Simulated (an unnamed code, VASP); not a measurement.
**TaS2: VASP beside the unnamed code**

Wanted: the spread between two codes on one cell, functional and k mesh. The structure shown is the start of the unnamed-code relaxation below; VASP solves that cell, so the two are compared at the walk's first step.

Method: plane waves, with VASP 6.6.1 beside it; PBEsol with D3(BJ), in the unnamed code.

## Step 1: The structure

The cell holds 6 atoms: 4 S and 2 Ta. Cell: a = 3.282 Å, b = 3.282 Å, c = 30.588 Å, α = 90.0°, β = 90.0°, γ = 60.2°. It derives from TaS2. As first built, before any earlier steps moved the atoms or strained the cell (in the runner's words): kind sheets cut from a layered crystal; sheets 2. Vacuum lies along c.

## Step 2: unnamed code: relaxation, PBEsol with D3(BJ)

The unnamed code runs on its default PAW (the set named soft_2) files.

The two programs are compared at the cell with which this relaxation starts, whose forces are those of its first step.

File input.yaml:

```yaml
crystal:
  lattice:
    - [3.282334916, 0.0, 0.0]
    - [1.630485047, 2.848726209, 0.0]
    - [0.0, 0.0, 30.588]
  atoms:
    - { symbol: S, position: [0.738, 0.738, 0.754805806] }
    - { symbol: Ta, position: [0.08, 0.08, 0.683895645] }
    - { symbol: S, position: [0.738, 0.738, 0.612985485] }
    - { symbol: S, position: [0.238, 0.238, 0.387014515] }
    - { symbol: Ta, position: [0.58, 0.58, 0.316104355] }
    - { symbol: S, position: [0.238, 0.238, 0.245194194] }
kpoints:
  mp_grid: { grid: [8, 8, 1] }
scf:
  occupations: { method: fermi_dirac, width: 0.02 }
  n_extra_bands: 8
hamiltonian:
  xc: pbesol
  pseudopotentials: { kind: paw }
  dispersion: d3bj
output:
  forces: true
  write_potential: true
  volumetric_format: []
relax:
  f_tol: 0.03
  max_steps: 45
  cell: { fix: [c, alpha, beta] }
```

The run is started by

```
$ dft run input.yaml --threads 2 --pin off --max-ram 4096MiB --backend cpu --events-out ev --progress --plain --runs-dir out
```

Numbers of over 12 decimals in the logs are rounded to 6 here.

Output:

```text
scf.n_extra_bands = 8 over 25 filled bands (N_el = 50.0): the run solves 33 bands
Engine: dft, aarch64-unknown-linux-gnu
Pseudopotentials: kind: paw
Pseudopotential: S, paw, valence charge 6, recommended cutoff 420 eV (normal), S.paw
Pseudopotential: Ta, paw, valence charge 13, recommended cutoff 420 eV (normal), Ta.paw
Functional definition: PBEsol
  exchange = pbesol_x
  correlation = pbesol_c
Crystal: 6 atoms, lattice volume = 286.012 Å³
Basis set: ecut = 420 eV, 5687 PW (Γ), exchange–correlation on 48×48×432 points (8 copies of the dense FFT grid, shifted against one another)
Bands: 33, of which v1, the nominal top of the filled ones, is band 25 counted from 1 (24 counted from 0)
Symmetry: 4 space group operations
Space group: Aem2 (ITA 39), of the structure as read, at distance tolerance 6.6e-5 Å
k-points: 21 of 64 (time reversal used)
Non-local potential: S, projectors of the file, l = 0: 2, l = 1: 2, l = 2: 2
Non-local potential: Ta, projectors of the file, l = 0: 3, l = 1: 2, l = 2: 2, l = 3: 1
PAW form: soft (Blöchl's): semilocal exchange-correlation on the pseudo side does not see the compensation charge
PAW frozen core: S, regenerated for the run's functional, and the local potential with it (the file was generated under x = pbe(κ = 0.804, μ = 0.219515), c = pbe(β = 0.066725))
PAW frozen core: Ta, regenerated for the run's functional, and the local potential with it (the file was generated under x = pbe(κ = 0.804, μ = 0.219515), c = pbe(β = 0.066725))
PAW one-centre angular grid: S, 110 points (default); XC on 64 Gauss nodes
PAW one-centre angular grid: Ta, 590 points (default); XC on 64 Gauss nodes
Initial density: superposition of atomic densities (neutral atoms: chi_scale 0, normalization atom), corrected by the library's trained network
Initial wavefunctions: pseudopotential atomic-orbital guess
Functional: x = pbesol(κ = 0.804, μ = 0.123457), c = pbesol(β = 0.046)
SCF iter   1: F=—  HF=-23152.965428 eV  |F-HF|=—  |Δ(HF+E_count)|=         —  Δρ=6.70e-3  dr2=4.48e-1  ethr=1.77e-3  ⟨swp⟩=6.7  Hψ=3186  notcnv=0
preconditioner: auto → LDOS  [insulator: Δε(μ)=0.044 eV  Ē_g=6.471 eV  σ=0.020 eV  W_gap=0.50  n_scr=18 (ndim 8)  ℏωp=12.8 eV  f_vac=0.493  D(μ)=8.17/eV (n_scr^D=52)  ε∞_Penn≈4.9  β→1.0]
SCF iter   2: F=—  HF=-23152.946033 eV  |F-HF|=—  |Δ(HF+E_count)|=   1.94e-2  Δρ=2.39e-3  dr2=2.28e-2  ethr=8.97e-4  ⟨swp⟩=1.2  Hψ=869  notcnv=0  defer=47
SCF iter   3: F=—  HF=-23152.945113 eV  |F-HF|=—  |Δ(HF+E_count)|=   9.20e-4  Δρ=1.63e-3  dr2=3.46e-2  ethr=4.56e-5  ⟨swp⟩=2.2  Hψ=1030  notcnv=0  defer=55
SCF iter   4: F=—  HF=-23152.943223 eV  |F-HF|=—  |Δ(HF+E_count)|=   1.89e-3  Δρ=1.98e-4  dr2=3.05e-4  ethr=4.56e-5  ⟨swp⟩=2.0  Hψ=848  notcnv=0  defer=55
SCF iter   5: F=—  HF=-23152.943168 eV  |F-HF|=—  |Δ(HF+E_count)|=   5.53e-5  Δρ=5.74e-5  dr2=8.50e-6  ethr=6.10e-7  ⟨swp⟩=2.0  Hψ=998  notcnv=0  defer=55
SCF iter   6: F=—  HF=-23152.943186 eV  |F-HF|=—  |Δ(HF+E_count)|=   1.79e-5  Δρ=2.18e-5  dr2=2.02e-6  ethr=1.70e-8  ⟨swp⟩=2.0  Hψ=1003  notcnv=0  defer=55
SCF iter   7: F=-23152.943186 eV  HF=-23152.943186 eV  |F-HF|=5.16e-8  |Δ(HF+E_count)|=   2.00e-7  Δρ=5.78e-6  dr2=7.01e-8  ethr=2.00e-10  ⟨swp⟩=8.9  Hψ=5351  notcnv=0
SCF 1 converged in 7 iterations: F = -23152.943186 eV  dr2 = 7.01e-8
  greatest PAW one-centre occupation: 1.000 electrons in one spin orbital (limit 2), on the Ta atom at site 4 (counted from 0), in its partial waves of l = 0
relax step   1: F+E_penalty+E_count = -23152.94318587 eV  Δ(F+E_penalty+E_count) = +0.000e0 eV  max|allowed force component| = 4.104e0 eV/Å  Δτ_max = 0.0000 Å  P = -12.517 GPa  Ω = 286.012 Å³  fix = [c, alpha, beta]  reactions: c -20.024 GPa  (7 SCF iters, dr2 threshold 1.00e-7 eV, accepted)
[...]
relax step  23: F+E_penalty+E_count = -23161.06375625 eV  Δ(F+E_penalty+E_count) = -4.091e-3 eV  max|allowed force component| = 5.133e-2 eV/Å  Δτ_max = 0.0437 Å  P = +0.037 GPa  Ω = 282.266 Å³  energy of the carried Pulay correction = +1.564e-4 eV  fix = [c, alpha, beta]  reactions: c +0.050 GPa  (11 SCF iters, accepted)
[...]
relax step  24: F+E_penalty+E_count = -23161.06425054 eV  Δ(F+E_penalty+E_count) = -4.943e-4 eV  max|allowed force component| = 2.876e-2 eV/Å  Δτ_max = 0.0083 Å  P = +0.022 GPa  Ω = 282.173 Å³  energy of the carried Pulay correction = +1.603e-4 eV  fix = [c, alpha, beta]  reactions: c +0.027 GPa  (6 SCF iters, dr2 threshold 1.65e-7 eV, accepted)
[...]
relax step  25: F+E_penalty+E_count = -23161.06402311 eV  Δ(F+E_penalty+E_count) = +2.274e-4 eV  max|allowed force component| = 2.877e-2 eV/Å  Δτ_max = 0.0000 Å  P = +0.025 GPa  Ω = 282.173 Å³  fix = [c, alpha, beta]  reactions: c +0.030 GPa  stress off target by 4.34e-2 GPa on what of the cell is left free  SCF on the basis re-selected at this cell (its energy is not comparable with the rows above)  (6 SCF iters)
basis re-selected at this cell: Δ(F+E_penalty+E_count) = +2.274e-4 eV, ΔP = +0.003 GPa vs the last step (what re-selecting the basis moved, of the pressure what is left beyond the Pulay correction that the steps carried, after the strain that the cell walked since its last selection, with what the two solves' SCF thresholds leave and, on support functions, any second-order correction that the steps lacked; it is no m [...]
SCF converged after 6 iterations
Free energy (F): -23161.064023 eV
Harris-Foulkes:  -23161.064023 eV  (|F-HF|=7.28e-11)
Internal energy: -23161.055869 eV  (E = F + TS)
E sigma→0 (E₀):  -23161.059946 eV
Entropy (-TS):   -0.008154 eV (-1.359 meV/atom)
Fermi energy:    0.351020 eV
--- Per-component energies (eV) ---
  E_band       = -841.673839
  E_kinetic    = 1164.853306
  E_local      = -54192.881799  (includes V_loc(G=0)·N_el)
  E_nonlocal   = 149.239461
  E_hartree    = 26524.493235
  E_xc         = -821.123804
  E_vxc        = -760.505622  (∫ρ·V_xc dr)
  E_paw        = -18882.385322  (= ΣΔE_a)
  E_vpaw       = -251.365564  (= ΣTr[D̂ρ^β])
  E_aug_tail   = 0.000290  (compensation charges beyond the density's cutoff)
  E_ewald      = 22897.977978
  E_disp       = -1.904303  (pairwise vdW)
  E_core_change = 0.675090  (= ΣΔE_core)
  E_smearing   = -0.008154  (= −TS)
  E_closure    = 0.000000  (closes the sum)
  Σ components = -23161.064023   (vs F -23161.064023, Δ=0.00e0)
--- Forces (eV/Å), atoms counted from 1 ---
  atom   1  S      0.01106169     0.00641418    -0.00017649
  atom   2  Ta    -0.02876884    -0.01668177     0.01893086
  atom   3  S      0.01770719     0.01026761    -0.01859724
  atom   4  S      0.01770719     0.01026761     0.01859724
  atom   5  Ta    -0.02876884    -0.01668177    -0.01893086
  atom   6  S      0.01106169     0.00641418     0.00017649
  max |Σ_I F_I| component: 6.95e-8 eV/Å
--- Stress (GPa, compression-positive) ---
        0.011846      -0.018317       0.000000
       -0.018317       0.032813      -0.000000
        0.000000      -0.000000       0.029755
  P = ⅓ Tr σ = 0.0248 GPa (0.248 kbar)
--- Band table (eV; the first three rows and the last of 21) ---
  k-point 0: bands = [... 21 lower, -0.7974, -0.7651, -0.5445, 1.0953, 1.9120, 3.5787, 3.7307, 3.8040, ... 4 higher]
  k-point 1: bands = [... 21 lower, -1.1566, -0.7993, -0.3431, 0.9673, 1.2945, 3.4801, 3.6276, 3.6823, ... 4 higher]
  k-point 2: bands = [... 21 lower, -1.2985, -1.0729, -0.6653, 0.2552, 0.3404, 3.3306, 3.6204, 3.6384, ... 4 higher]
  k-point 20: bands = [... 21 lower, -0.8923, -0.7656, -0.6775, -0.0093, 0.2418, 4.2896, 4.3030, 4.3403, ... 4 higher]
--- Relaxed structure (24 steps of the walk, 23 accepted, 1 SCFs on fresh bases) ---
  F+E_penalty+E_count = -23161.06402311 eV   max|allowed force component| = 2.877e-2 eV/Å   (the final SCF, on the basis selected at the relaxed cell)
  cell:  # Å, volume = 282.1726 Å³
    - [3.260462, 0.000407895, 0.0]
    - [1.619974, 2.829540, 0.0]
    - [0.0, 0.0, 30.588]
  atoms:
    - { symbol: S, position: [0.741324, 0.741324, 0.646670] }
    - { symbol: Ta, position: [0.074912, 0.074912, 0.595288] }
    - { symbol: S, position: [0.739764, 0.739764, 0.544402] }
    - { symbol: S, position: [0.239764, 0.239764, 0.455598] }
    - { symbol: Ta, position: [0.574912, 0.574912, 0.404712] }
    - { symbol: S, position: [0.241324, 0.241324, 0.353330] }
```

Elapsed: 6.3 min, on 2 threads of Arm Neoverse N1, shared host; peak memory 0.55 GiB.

## Step 3: VASP: single point, PBEsol with D3(BJ), start cell

The same cell, functional, mesh and smearing now go to VASP, with its own data sets.

Lines of VASP's logs that name or quote its potential files are left out.

File INCAR:

```
SYSTEM = TaS2
PREC = Accurate
ENCUT = 400
EDIFF = 1E-06
NELM = 120
ISMEAR = -1
SIGMA = 0.02
LREAL = .FALSE.
ALGO = Normal
GGA = PS
IVDW = 12
NBANDS = 29
LASPH = .TRUE.
LORBIT = 11
LWAVE = .FALSE.
LCHARG = .FALSE.
ISIF = 2
GGA_COMPAT = .FALSE.
KPAR = 2
```

File POSCAR:

```
TaS2
1.0
    3.2823350000      0.0000000000      0.0000000000
    1.6304850000      2.8487260000      0.0000000000
    0.0000000000      0.0000000000     30.5880000000
S Ta
4 2
Direct
    0.7379999143      0.7380000744      0.7548058062
    0.7379999143      0.7380000744      0.6129854845
    0.2379999143      0.2380000744      0.3870145155
    0.2379999143      0.2380000744      0.2451941938
    0.0800001358      0.0799999719      0.6838956454
    0.5800001358      0.5799999719      0.3161043546
```

File KPOINTS:

```
Automatic mesh
0
Gamma
8 8 1
0 0 0
```

PAW data sets: S and Ta_pv (PBE family, release 64).

The run is started by

```
$ mpirun -np 2 vasp_std
```

Output:

```text
[banner, memory and clock lines left out]
running    2 mpi-ranks, on    1 nodes
 distrk:  each k-point on    1 cores,    2 groups
 distr:  one band on    1 cores,    1 groups

 POSCAR found type information on POSCAR S Ta
 POSCAR found :  2 types and       6 ions
|                                                                             |
|               ----> ADVICE to this user running VASP <----                  |
|                                                                             |
|     You enforced a specific xc type in the INCAR file but a different       |
|     [... a line on the potential file left out ...]
|     I HOPE YOU KNOW WHAT YOU ARE DOING!                                     |
|                                                                             |

 LDA part: xc-table for (Slater+PW92), standard interpolation
 POSCAR, INCAR and KPOINTS ok, starting setup
 FFT: planning ... GRIDC
 FFT: planning ... GRID_SOFT
 FFT: planning ... GRID
 WAVECAR not read
 entering main loop
       N       E                     dE             d eps       ncg     rms          rms(c)
DAV:   1     0.268751595668E+03    0.26875E+03   -0.19205E+04  1514   0.106E+03
DAV:   2    -0.176825408022E+02   -0.28643E+03   -0.27949E+03  1595   0.245E+02
DAV:   3    -0.446652525034E+02   -0.26983E+02   -0.26204E+02  1475   0.701E+01
DAV:   4    -0.458991903200E+02   -0.12339E+01   -0.12104E+01  1708   0.149E+01
DAV:   5    -0.459340602497E+02   -0.34870E-01   -0.34772E-01  1617   0.248E+00    0.158E+01
DAV:   6    -0.462564060474E+02   -0.32235E+00   -0.56927E+01  1603   0.245E+01    0.144E+01
DAV:   7    -0.419442007163E+02    0.43122E+01   -0.22079E+01  1749   0.172E+01    0.496E+00
DAV:   8    -0.416912772169E+02    0.25292E+00   -0.18805E+00  1518   0.653E+00    0.229E+00
DAV:   9    -0.417819212585E+02   -0.90644E-01   -0.18571E+00  2007   0.380E+00    0.205E+00
DAV:  10    -0.416500266648E+02    0.13189E+00   -0.10082E+00  1988   0.238E+00    0.801E-01
DAV:  11    -0.416477665004E+02    0.22602E-02   -0.52570E-02  1620   0.107E+00    0.489E-01
DAV:  12    -0.416444204533E+02    0.33460E-02   -0.18971E-02  1687   0.556E-01    0.344E-01
DAV:  13    -0.416422731338E+02    0.21473E-02   -0.80245E-03  1591   0.362E-01    0.111E-01
DAV:  14    -0.416420993713E+02    0.17376E-03   -0.64937E-04  1647   0.133E-01    0.397E-02
[...]
DAV:  20    -0.416423743741E+02   -0.48778E-05   -0.35169E-07   919   0.307E-03    0.319E-03
DAV:  21    -0.416424088466E+02   -0.34472E-04   -0.36353E-06  1173   0.691E-03    0.322E-03
DAV:  22    -0.416424150834E+02   -0.62368E-05   -0.38151E-07   889   0.324E-03    0.192E-03
DAV:  23    -0.416424239160E+02   -0.88325E-05   -0.10304E-06   998   0.274E-03    0.157E-03
DAV:  24    -0.416424312689E+02   -0.73530E-05   -0.18151E-07   869   0.167E-03    0.138E-03
DAV:  25    -0.416424358049E+02   -0.45360E-05   -0.12644E-07   864   0.115E-03    0.490E-04
DAV:  26    -0.416424373616E+02   -0.15567E-05   -0.59746E-08   864   0.735E-04    0.256E-04
DAV:  27    -0.416424381084E+02   -0.74684E-06   -0.31886E-08   864   0.549E-04
   1 F= -.42966051E+02 E0= -.42956812E+02  d E =-.184788E-01
```

Hardware: 2 MPI ranks of Intel Xeon 6975P-C (Granite Rapids), shared host.

Parts of OUTCAR (step 3):

```text
ion  position               nearest neighbor table
   1  0.738  0.738  0.755-   5 2.87   5 2.87   5 2.91
   2  0.738  0.738  0.613-   5 2.87   5 2.87   5 2.91
   3  0.238  0.238  0.387-   6 2.87   6 2.87   6 2.91
   4  0.238  0.238  0.245-   6 2.87   6 2.87   6 2.91
   5  0.080  0.080  0.684-   1 2.87   2 2.87   1 2.87   2 2.87   1 2.91   2 2.91
   6  0.580  0.580  0.316-   4 2.87   3 2.87   4 2.87   3 2.87   4 2.91   3 2.91

  LATTYP: Found a base centered orthorhombic cell.
 ALAT       =     3.2929998855
 B/A-ratio  =     1.7245673018
 C/A-ratio  =     9.2887947355

 Subroutine GETGRP returns: Found  4 space group operations
 (whereof  2 operations were pure point group operations)

The static configuration has the point symmetry C_1h.
 The point group associated with its full space group is C_2v.

 Found     21 irreducible k-points:

   k-points           NKPTS =     21   k-points in BZ     NKDIM =     21   number of bands    NBANDS=     29

   dimension x,y,z NGX =    24 NGY =   24 NGZ =  200
   dimension x,y,z NGXF=    48 NGYF=   48 NGZF=  400

   ENCUT  =  400.0 eV  29.40 Ry    5.42 a.u.   5.35  5.35 49.88*2*pi/ulx,y,z

   NELECT =      46.0000    total number of electrons

 k-points in reciprocal lattice and weights: Automatic mesh
   0.00000000  0.00000000  0.00000000       0.016
   0.12500000 -0.00000000  0.00000000       0.062
   0.25000000 -0.00000000  0.00000000       0.062
   0.37500000  0.00000000  0.00000000       0.062
   0.50000000 -0.00000000  0.00000000       0.031
   0.12500000  0.12500000  0.00000000       0.031
   0.25000000  0.12500000  0.00000000       0.062
   0.37500000  0.12500000  0.00000000       0.062
   0.50000000  0.12500000  0.00000000       0.062
[...]
-0.37500000  0.37500000  0.00000000       0.031
   0.50000000  0.50000000  0.00000000       0.016

 average (electrostatic) potential at core
       1 -92.7940       2 -92.7941       3 -92.7941       4 -92.7940       5 -44.8809
       6 -44.8809

 E-fermi :  -1.5948

 k-point     1 :       0.0000    0.0000    0.0000
  band No.  band energies     occupation
    ...
     16      -2.5200      2.00000
     17      -1.7929      1.99990
     18      -1.7929      1.99990
     19      -1.7800      1.99981
     20      -1.7800      1.99981
     21      -1.0998      0.00000
     22      -1.0998      0.00000
     23      -0.9150      0.00000
     24      -0.9150      0.00000
     25       0.3247      0.00000
    ...

 k-point     2 :       0.1250   -0.0000    0.0000
  band No.  band energies     occupation
    ...
     18      -2.3552      2.00000
     19      -1.7877      1.99987
     20      -1.7876      1.99987
     21      -1.6258      1.64954
     22      -1.6258      1.64940
     23      -1.2666      0.00000
     24      -1.2666      0.00000
     25      -0.2131      0.00000
     26      -0.2091      0.00000
     27       0.3835      0.00000
    ...

 k-point     3 :       0.2500   -0.0000    0.0000
  band No.  band energies     occupation
    ...
     18      -3.2318      2.00000
     19      -2.2593      2.00000
     20      -2.2580      2.00000
     21      -1.8518      1.99999
     22      -1.8518      1.99999
     23      -1.4548      0.00182
     24      -1.4548      0.00182
     25      -0.4723      0.00000
     26      -0.4665      0.00000
     27       0.7177      0.00000
    ...

 Edisp (eV)   -1.32361

  Total     -15.55919   -15.80261   -35.77540     0.21265     0.00000     0.00000
  in kB     -87.15914   -88.52270  -200.40586     1.19120     0.00000     0.00000
  external pressure =     -125.36 kB  Pullay stress =        0.00 kB

  energy-cutoff  :      400.00
  volume of cell :      286.01
      direct lattice vectors                 reciprocal lattice vectors
     3.282335000  0.000000000  0.000000000     0.304661163 -0.174374600  0.000000000
     1.630485000  2.848726000  0.000000000     0.000000000  0.351034111  0.000000000
     0.000000000  0.000000000 30.588000000     0.000000000  0.000000000  0.032692559

 POSITION                                       TOTAL-FORCE (eV/Angst)
 -----------------------------------------------------------------------------------
      3.62566      2.10236     23.08800         0.001514      0.000878     -4.101953
      3.62566      2.10236     18.75000         0.001527      0.000886      4.092423
      1.16925      0.67800     11.83800         0.001527      0.000886     -4.092423
      1.16925      0.67800      7.50000         0.001514      0.000878      4.101953
      0.39303      0.22790     20.91900        -0.003041     -0.001763     -0.005080
      2.84944      1.65226      9.66900        -0.003041     -0.001763      0.005080
 -----------------------------------------------------------------------------------
    total drift:                               -0.000131     -0.000573      0.000000

  FREE ENERGIE OF THE ION-ELECTRON SYSTEM (eV)
  ---------------------------------------------------
  free  energy   TOTEN  =       -42.9660514953 eV

  energy  without entropy=      -42.9475727172  energy(sigma->0) =      -42.95681211

 total charge
# of ion       s       p       d       tot
------------------------------------------
    1        1.379   2.135   0.000   3.514
    2        1.379   2.135   0.000   3.514
    3        1.379   2.135   0.000   3.514
    4        1.379   2.135   0.000   3.514
    5        0.264   6.083   2.063   8.409
    6        0.264   6.083   2.063   8.409
--------------------------------------------------
tot          6.045  20.706   4.126  30.876

[... 3 further parts left out ...]
```

## Step 4: Differences

Known differences besides the potentials themselves: the data sets hold 50 valence electrons in the unnamed code (on its default PAW (the set named soft_2) files) and 46 in VASP; the cutoff is 420 eV in the unnamed code and 400 eV in VASP; the unnamed code makes its cores anew for this functional, VASP keeps those of its PBE data sets. Total energies have different zeros and are not compared.

Forces (eV/Å; atoms numbered as in POSCAR):

```tsv
atom	unnamed code x, y, z	VASP x, y, z
S1	0.001, 0.001, -4.104	0.002, 0.001, -4.102
S2	0.001, 0.001, 4.095	0.002, 0.001, 4.092
S3	0.001, 0.001, -4.095	0.002, 0.001, -4.092
S4	0.001, 0.001, 4.104	0.002, 0.001, 4.102
Ta5	-0.003, -0.001, -0.005	-0.003, -0.002, -0.005
Ta6	-0.003, -0.001, 0.005	-0.003, -0.002, 0.005
```

The forces differ by 1.0 meV/Å r.m.s., which is 0.1 % of the r.m.s. force of 1.931 eV/Å (both taken over all components). Where the cell holds vacuum, a pressure given here is an average over it and none of the material.

## Step 5: Summary of results

* r.m.s. force difference (single point, PBEsol with D3(BJ), start cell): 0.054 % of the r.m.s. force

The r.m.s. force difference is 0.054 % of the r.m.s. force (single point, PBEsol with D3(BJ), start cell), within the 3 % picked in this series as the mark of a large difference. The data sets hold unlike numbers of valence electrons (50 in the unnamed code and 46 in VASP), so part of the differences may come from the potentials. Such differences can come from data sets, numerical settings and the points named under the comparisons, not from the functional's error against experiment.

[Lines on the potential files, build, host, timing and source positions are cut from VASP's logs without a mark.]

[Logs are printed without paths, hosts, clocks, repeated set-up lines and the standing remarks that a program may print on its own settings, such as how far it seeks lower states.]

[Hosts, paths, dates, database ids (printed as entryN), source tags and the programs' standing remarks are cut or masked in the printed files.]

[VASP runs that did not converge can be left out without a line of their own.]
